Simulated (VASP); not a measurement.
# LaGaO3 (R-3c) in VASP: further runs

Runs on LaGaO3. Level: LDA. Tasks: single point.

All numbers are computed with VASP 6.6.1; they aren't measurements. Logs are shortened: lines on timing, memory, paths and dates and some standing lists are left out, and cuts for length are marked.

**1. The structure**

It takes space group R-3c (No. 167, trigonal). Conventional cell: a = 5.543 Å, b = 5.543 Å, c = 13.433 Å, α = 90.00°, β = 90.00°, γ = 120.00°. Around La (site symmetry 32) lie 9 O at 2.47 to 2.77 Å. Around Ga (site symmetry -3) lie 6 O at 1.98 Å. O (site symmetry 2) is surrounded by 2 Ga at 1.98 Å.

**2. Single point, LDA**

The input, INCAR:

```
ADDGRID = F
ALGO = Normal
EDIFF = 1E-7
ENCUT = 800
GGA = CA
ISIF = 2
ISMEAR = -5
LASPH = T
LCHARG = F
LREAL = F
LWAVE = F
NELM = 100
PREC = Accurate
SIGMA = 0.05
```

The input, KPOINTS:

```
k-points
0
Gamma
  6 6 6
```

The input, POSCAR:

```
LaGaO3
1.0
    2.7714500000      1.6000974035      4.4776000000
   -2.7714500000      1.6000974035      4.4776000000
    0.0000000000     -3.2001948071      4.4776000000
La Ga O
2 2 6
Direct
    0.7500000000      0.7500000000      0.7500000000
    0.2500000000      0.2500000000      0.2500000000
    0.5000000000      0.5000000000      0.5000000000
    0.0000000000      0.0000000000      0.0000000000
    0.3048000000      0.7500000000      0.1952000000
    0.7500000000      0.1952000000      0.3048000000
    0.1952000000      0.3048000000      0.7500000000
    0.6952000000      0.2500000000      0.8048000000
    0.2500000000      0.8048000000      0.6952000000
    0.8048000000      0.6952000000      0.2500000000
```

Potentials or basis: VASP PAW LDA potentials, release 64 (La, Ga_h, O_h).

Started as:

```console
$ cat potpaw_LDA.64/La/POTCAR potpaw_LDA.64/Ga_h/POTCAR potpaw_LDA.64/O_h/POTCAR > POTCAR
$ mpirun -np 1 vasp_std > vasp.out
```

OUTCAR:

```text
EDIFF = 1E-7
   ENCUT = 800
   GGA = CA
   ISIF = 2
   ISMEAR = -5
   LASPH = T
   LREAL = F
   NELM = 100
   PREC = Accurate

 Found     32 irreducible k-points:

 Following reciprocal coordinates:
            Coordinates               Weight
  0.000000  0.000000  0.000000      1.000000
  0.166667  0.000000  0.000000      6.000000
  0.333333  0.000000 -0.000000      6.000000
  0.500000 -0.000000 -0.000000      3.000000
  0.166667  0.166667  0.000000      6.000000
  0.333333  0.166667  0.000000     12.000000
   k-points           NKPTS =     32   k-points in BZ     NKDIM =     32   number of bands    NBANDS=     50
   number of dos      NEDOS =    301   number of ions     NIONS =     10
   total plane-waves  NPLWV = 157464
   dimension x,y,z NGX =    54 NGY =   54 NGZ =   54
   dimension x,y,z NGXF=   108 NGYF=  108 NGZF=  108
   ions per type =               2   2   6
   NGX,Y,Z   is equivalent  to a cutoff of  16.31, 16.31, 16.31 a.u.
   NGXF,Y,Z  is equivalent  to a cutoff of  32.62, 32.62, 32.62 a.u.
 SYSTEM =  unknown system
   PREC   = accura    normal or accurate (medium, high low for compatibility)
   ISTART =      0    job   : 0-new  1-cont  2-samecut
   ICHARG =      2    charge: 1-file 2-atom 10-const
   ISPIN  =      1    spin polarized calculation?
   LNONCOLLINEAR =      F non collinear calculations
   LSORBIT =      F    spin-orbit coupling
   LASPH  =      T    aspherical Exc in radial PAW
   ENCUT  =  800.0 eV  58.80 Ry    7.67 a.u.  12.69 12.69 12.69*2*pi/ulx,y,z
   NELM   =    100;   NELMIN=  2; NELMDL= -5     # of ELM steps
   EDIFF  = 0.1E-06   stopping-criterion for ELM
   LREAL  =      F    real-space projection
   EDIFFG = 0.1E-05   stopping-criterion for IOM
   NSW    =      0    number of steps for IOM
   IBRION =     -1    ionic relax: 0-MD 1-quasi-New 2-CG
   NFREE  =      0    steps in history (QN), initial steepest desc. (CG)
   ISIF   =      2    stress and relaxation
   ISYM   =      2    0-nonsym 1-usesym 2-fastsym
   POTIM  = 0.5000    time-step for ionic-motion
   TEBEG  =    0.0;   TEEND  =   0.0 temperature during run
   PSTRESS=    0.0 pullay stress
   NELECT =      84.0000    total number of electrons
   NUPDOWN=      -1.0000    fix difference up-down
   EMIN   =  10.00;   EMAX   =-10.00  energy-range for DOS
   EFERMI =   0.00;   METHOD = LEGACY
   ISMEAR =    -5;   SIGMA  =   0.05  broadening in eV -4-tet -1-fermi 0-gaus
   EFERMI_NEDOS =   21; number of points for ismear=-14 and -15
   IALGO  =     38    algorithm
   IMIX   =      4    mixing-type and parameters
     AMIX     =   0.40;   BMIX     =  1.00
     AMIX_MAG =   1.60;   BMIX_MAG =  1.00
  volume/ion in A,a.u.               =      11.91        80.40
  Fermi-wavevector in a.u.,A,eV,Ry     =   1.457084  2.753489 28.886445  2.123094
  Thomas-Fermi vector in A             =   2.573927
   LORBIT       =      0    0 simple, 1 ext, 2 COOP (PROOUT), +10 PAW based schemes
   GGA     = CA    functional components
   LHFCALC =     F    Hartree Fock is set to
   AEXX    =    0.0000 exact exchange contribution
   IVDW    =     0    specifies the selected vdW correction
   LEPSILON=     F    determine dielectric tensor
   LRPA    =     F    only Hartree local field effects (RPA)
 non-spin polarized calculation
 Fermi weights with tetrahedron method with Bloechl corrections
  energy-cutoff  :      800.00
  volume of cell :      119.14
 maximum number of plane-waves:      6142
 NGX is ok and might be reduce to    54
   NGX = 25   NGY = 25   NGZ = 25

 number of electron      83.9999989 magnetization

 Free energy of the ion-electron system (eV)
  ---------------------------------------------------
  ext. energy  EPLUGINS =         0.00000000
  ---------------------------------------------------
  free energy    TOTEN  =       -80.77429070 eV

  energy without entropy =      -80.77429070  energy(sigma->0) =      -80.77429070

 E-fermi :   7.3309     XC(G=0): -12.1877

 val. band max:        7.2397848052   @ k =  -0.3333   0.3333   0.0000
 cond. band min:      10.7588927974   @ k =   0.0000   0.0000   0.0000
 fundamental gap:      3.5191079922
 Fermi energy:         7.3309384757

 k-point     1 :       0.0000    0.0000    0.0000
  band No.  band energies     occupation
      1     -22.8442      2.00000
      2     -22.6651      2.00000
      3     -10.2497      2.00000
      4      -9.2737      2.00000
      5      -9.2737      2.00000
      6      -9.1504      2.00000
[... 42 lines left out ...]
     49      11.8027      0.00000
     50      11.9215      0.00000

 k-point     2 :       0.1667    0.0000    0.0000
  band No.  band energies     occupation
      1     -22.8307      2.00000
      2     -22.6757      2.00000
      3     -10.3073      2.00000
      4      -9.4617      2.00000
      5      -9.3156      2.00000
      6      -9.2284      2.00000
[... 42 lines left out ...]
     49      11.7992      0.00000
     50      11.8930      0.00000

 k-point     3 :       0.3333    0.0000   -0.0000
  band No.  band energies     occupation
      1     -22.7950      2.00000
      2     -22.7056      2.00000
      3     -10.3533      2.00000
      4      -9.8933      2.00000
      5      -9.3579      2.00000
      6      -9.3047      2.00000
[... 42 lines left out ...]
     49      11.8400      0.00000
     50      11.8806      0.00000

 k-point     4 :       0.5000   -0.0000   -0.0000
  band No.  band energies     occupation
      1     -22.7489      2.00000
      2     -22.7489      2.00000
      3     -10.2276      2.00000
      4     -10.2276      2.00000
      5      -9.3570      2.00000
      6      -9.3570      2.00000
[... 42 lines left out ...]
     49      11.8026      0.00000
     50      11.8121      0.00000

 k-point     5 :       0.1667    0.1667    0.0000
  band No.  band energies     occupation
      1     -22.8272      2.00000
      2     -22.6781      2.00000
      3     -10.3402      2.00000
      4      -9.4345      2.00000
      5      -9.3349      2.00000
      6      -9.2132      2.00000
[... 42 lines left out ...]
     49      11.7903      0.00000
     50      11.8696      0.00000

 k-point     6 :       0.3333    0.1667    0.0000
  band No.  band energies     occupation
      1     -22.8017      2.00000
      2     -22.6986      2.00000
      3     -10.4250      2.00000
      4      -9.7757      2.00000
      5      -9.4082      2.00000
      6      -9.2624      2.00000
[... 42 lines left out ...]
     49      11.8322      0.00000
     50      11.8864      0.00000

 [... further k-points ...]

------------------------ aborting loop because EDIFF is reached ----------------------------------------

  FORCE on cell =-STRESS in cart. coord.  units (eV):
  Direction    XX          YY          ZZ          XY          YZ          ZX
  --------------------------------------------------------------------------------------
  -------------------------------------------------------------------------------------
  Total       -8.9332849     -8.9332849     -8.9043574      0.0000000      0.0000000      0.0000000
  in kB     -120.1356092   -120.1356092   -119.7465894      0.0000000      0.0000000      0.0000000
  external PRESSURE =    -120.0059359 kB  Pullay stress =       0.0000000 kB

 VOLUME and BASIS-vectors are now :
 -----------------------------------------------------------------------------
  energy-cutoff  :      800.00
  volume of cell :      119.14
      direct lattice vectors                 reciprocal lattice vectors
     2.771450000  1.600097403  4.477600000     0.180410976  0.104160326  0.074444643
    -2.771450000  1.600097403  4.477600000    -0.180410976  0.104160326  0.074444643
     0.000000000 -3.200194807  4.477600000     0.000000000 -0.208320651  0.074444643

 POSITION                                       TOTAL-FORCE (eV/Angst)
 -----------------------------------------------------------------------------------
      0.00000     -0.00000     10.07460         0.000000     -0.000000      0.000000
      0.00000     -0.00000      3.35820         0.000000     -0.000000      0.000000
      0.00000     -0.00000      6.71640         0.000000     -0.000000      0.000000
      0.00000      0.00000      0.00000         0.000000     -0.000000      0.000000
     -1.23385      1.06310      5.59700         0.125123      0.216720      0.000000
      1.53760      0.53699      5.59700         0.125123     -0.216720      0.000000
     -0.30375     -1.60010      5.59700        -0.250247     -0.000000     -0.000000
      1.23385     -1.06310      7.83580        -0.125123     -0.216720      0.000000
     -1.53760     -0.53699      7.83580        -0.125123      0.216720      0.000000
      0.30375      1.60010      7.83580         0.250247     -0.000000     -0.000000
 -----------------------------------------------------------------------------------
    total drift:                               -0.000000     -0.000000      0.000000

  FREE ENERGIE OF THE ION-ELECTRON SYSTEM (eV)
  ---------------------------------------------------
  free  energy   TOTEN  =       -80.7742907034 eV

  energy  without entropy=      -80.7742907034  energy(sigma->0) =      -80.77429070
```

It took 6.6 min on 1 thread of Intel Xeon 6975P-C (Granite Rapids), shared host; peak memory 0.54 GiB.

These settings aren't checked as converged: the numbers below hold their error.

Results:

```
Free energy            : -80.7743 eV
Largest force          : 0.250 eV/Å
Band gap on the k mesh : 3.52 eV, indirect (least direct gap 3.67 eV)
```

Caveat: the cutoff is under 1.25 times the usual one of these potentials, so pressure, stress and relaxed cells hold a basis-set (Pulay) error; spin-orbit coupling is left out, which moves the levels of the heavy elements.

**3. Single point, LDA**

The input, INCAR:

```
ADDGRID = F
ALGO = Normal
EDIFF = 1E-7
ENCUT = 900
GGA = CA
ISIF = 2
ISMEAR = 0
LASPH = T
LCHARG = F
LREAL = F
LWAVE = F
NELM = 100
PREC = Normal
SIGMA = 0.05
```

KPOINTS is that of step 2.

POSCAR is that of step 2.

Potentials or basis: VASP PAW LDA potentials, release 64 (La, Ga_h, O_h).

Started as:

```console
$ cat potpaw_LDA.64/La/POTCAR potpaw_LDA.64/Ga_h/POTCAR potpaw_LDA.64/O_h/POTCAR > POTCAR
$ mpirun -np 1 vasp_std > vasp.out
```

Wall time 3.9 min (1 thread of Intel Xeon 6975P-C (Granite Rapids), shared host); peak memory 0.49 GiB.

The run converged, but some of its settings lie outside the range that counts as converged, so its numbers aren't taken as properties of the crystal.

What came out:

| Property | Result |
| --- | --- |
| Free energy | -80.7882 eV |
| Pressure | -9.5 GPa |
| Largest force | 0.249 eV/Å |
| Band gap on the k mesh | 3.52 eV, indirect (least direct gap 3.67 eV) |

Caveat: the cutoff is under 1.25 times the usual one of these potentials, so pressure, stress and relaxed cells hold a basis-set (Pulay) error; spin-orbit coupling is left out, which moves the levels of the heavy elements.

**4. Single point, LDA**

The input, INCAR:

```
ADDGRID = F
ALGO = Normal
EDIFF = 1E-5
ENCUT = 900
GGA = CA
ISIF = 2
ISMEAR = 0
LASPH = T
LCHARG = F
LREAL = F
LWAVE = F
NELM = 100
PREC = Accurate
SIGMA = 0.05
```

KPOINTS is that of step 3.

POSCAR is that of step 3.

Started as:

```console
$ cat potpaw_LDA.64/La/POTCAR potpaw_LDA.64/Ga_h/POTCAR potpaw_LDA.64/O_h/POTCAR > POTCAR
$ mpirun -np 1 vasp_std > vasp.out
```

Run time: 6.1 min. Hardware: 1 thread of Intel Xeon 6975P-C (Granite Rapids), shared host; peak memory 0.59 GiB.

These settings aren't checked as converged: the numbers below hold their error.

Results:

* Free energy: -80.7861 eV
* Pressure: -9.5 GPa
* Largest force: 0.249 eV/Å
* Band gap on the k mesh: 3.52 eV, indirect (least direct gap 3.67 eV)

Caveat: the cutoff is under 1.25 times the usual one of these potentials, so pressure, stress and relaxed cells hold a basis-set (Pulay) error; spin-orbit coupling is left out, which moves the levels of the heavy elements.

**5. Single point, LDA**

The input, INCAR:

```
SYSTEM = LaGaO3
ADDGRID = .FALSE. ; ALGO = Normal
EDIFF = 1E-8 ; ENCUT = 1400
ISIF = 2 ; ISMEAR = 0
LASPH = .TRUE. ; LCHARG = .FALSE.
LREAL = .FALSE. ; LWAVE = .FALSE.
NBANDS = 53 ; NELM = 100
PREC = Accurate ; SIGMA = 0.05
```

The input, KPOINTS:

```
k-points
0
G
  7 7 7
  0 0 0
```

POSCAR is that of step 4.

Started as:

```console
$ cat potpaw_LDA.64/La/POTCAR potpaw_LDA.64/Ga_h/POTCAR potpaw_LDA.64/O_h/POTCAR > POTCAR
$ mpirun -np 1 vasp_std > vasp.out
```

Run time: 33 min. Hardware: 1 thread of Intel Xeon Platinum 8375C at 2.90GHz (Ice Lake), shared host; peak memory 1.3 GiB.

The run converged. Its results:

* Free energy: -80.7951 eV
* Pressure: -9.3 GPa
* Largest force: 0.249 eV/Å
* Band gap on the k mesh: 3.53 eV, indirect (least direct gap 3.67 eV)

Forces in eV/Å, atoms in the order of the input:
```
La   0.000  0.000  0.000
La   0.000  0.000  0.000
Ga   0.000  0.000  0.000
Ga   0.000  0.000  0.000
O    0.125  0.216  0.000
O    0.125 -0.216  0.000
O   -0.249  0.000  0.000
O   -0.125 -0.216  0.000
O   -0.125  0.216  0.000
O    0.249  0.000  0.000
```

Stress tensor (GPa, compression positive):
```
-9.34  0.00  0.00
 0.00 -9.34  0.00
 0.00  0.00 -9.20
```

Levels at points of the mesh, in eV from the valence-band top:
| k point | band 39 | band 40 | band 41 | band 42 | band 43 | band 44 | band 45 | band 46 |
| --- | --- | --- | --- | --- | --- | --- | --- | --- |
| (0.00, 0.00, 0.00) | -0.28 | -0.18 | -0.18 | -0.14 | 3.53 | 4.12 | 4.12 | 4.46 |

Caveat: spin-orbit coupling is left out, which moves the levels of the heavy elements; an odd mesh through Γ misses points on the zone boundary, where band edges often lie.

**6. Single point, LDA**

Edit INCAR of step 5 so:

```diff
@@ -2,3 +2,3 @@
 ADDGRID = .FALSE. ; ALGO = Normal
-EDIFF = 1E-8 ; ENCUT = 1400
+EDIFF = 1E-7 ; ENCUT = 900
 ISIF = 2 ; ISMEAR = 0
```

The input, KPOINTS:

```
k-points
0
G
  6 6 6
  0 0 0
```

POSCAR is that of step 5.

Potentials or basis: VASP PAW LDA potentials, release 64 (La, Ga_h, O_h).

Started as:

```console
$ cat potpaw_LDA.64/La/POTCAR potpaw_LDA.64/Ga_h/POTCAR potpaw_LDA.64/O_h/POTCAR > POTCAR
$ mpirun -np 1 vasp_std > vasp.out
```

Wall time 11 min (1 thread of Intel Xeon Platinum 8375C at 2.90GHz (Ice Lake), shared host); peak memory 0.6 GiB.

The run converged, but some of its settings lie outside the range that counts as converged, so its numbers aren't taken as properties of the crystal.

What came out:

```
Free energy            : -80.7861 eV
Pressure               : -9.6 GPa
Largest force          : 0.249 eV/Å
Band gap on the k mesh : 3.52 eV, indirect (least direct gap 3.67 eV)
```

Caveat: the cutoff is under 1.25 times the usual one of these potentials, so pressure, stress and relaxed cells hold a basis-set (Pulay) error; spin-orbit coupling is left out, which moves the levels of the heavy elements.
